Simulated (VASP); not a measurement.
Here is a VASP 6.6.1 calculation.

Contents of INCAR:

```
SYSTEM = ScBiO3
PREC = Accurate ; ENCUT = 600
EDIFF = 1E-6 ; ISMEAR = 0
SIGMA = 0.1 ; LREAL = .FALSE.
LASPH = .TRUE. ; NELM = 120
ALGO = Normal ; ISIF = 2
LWAVE = .FALSE. ; LCHARG = .FALSE.
GGA = PS ; NBANDS = 55
GGA_COMPAT = .FALSE.
```

Contents of KPOINTS:

```
regular mesh
0
G
  6 6 6
  0 0 0
```

The input POSCAR:

```
ScBiO3
1.0
    2.8581692006      1.6501647574      4.7767331782
   -2.8581692006      1.6501647574      4.7767331782
    0.0000000000     -3.3003295147      4.7767331782
Sc Bi O
2 2 6
Direct
    0.2209206833      0.2209206833      0.2209206833
    0.7209206833      0.7209206833      0.7209206833
    0.0032860879      0.0032860879      0.0032860879
    0.5032860879      0.5032860879      0.5032860879
    0.4270265533      0.8785994329      0.0485922427
    0.3785994329      0.9270265533      0.5485922427
    0.9270265533      0.5485922427      0.3785994329
    0.8785994329      0.0485922427      0.4270265533
    0.0485922427      0.4270265533      0.8785994329
    0.5485922427      0.3785994329      0.9270265533
```

Potentials or basis: VASP PAW PBE potentials, release 64 (Sc_sv, Bi_d, O).

The run is started by

```console
$ cat potpaw_PBE.64/Sc_sv/POTCAR potpaw_PBE.64/Bi_d/POTCAR potpaw_PBE.64/O/POTCAR > POTCAR
$ mpirun -np 1 vasp_std > vasp.out
```

(1) What does it give for the pressure?

(2) What does it give for the largest force?

(3) What does it give for the band gap on the k mesh?

Results:

(1) 0.2 GPa.

(2) 0.063 eV/Å.

(3) 3.10 eV (least direct gap 3.17 eV).

Caveat: the PAW data sets were made with another functional, which shifts forces and pressure a little; spin-orbit coupling is left out, which moves the levels of the heavy elements.

Run time: the PBEsol single point behind this (10 atoms in its input) needed 11 min (wall time) on one MPI rank of Intel Xeon 8259CL. The host was shared, so the time is rough.
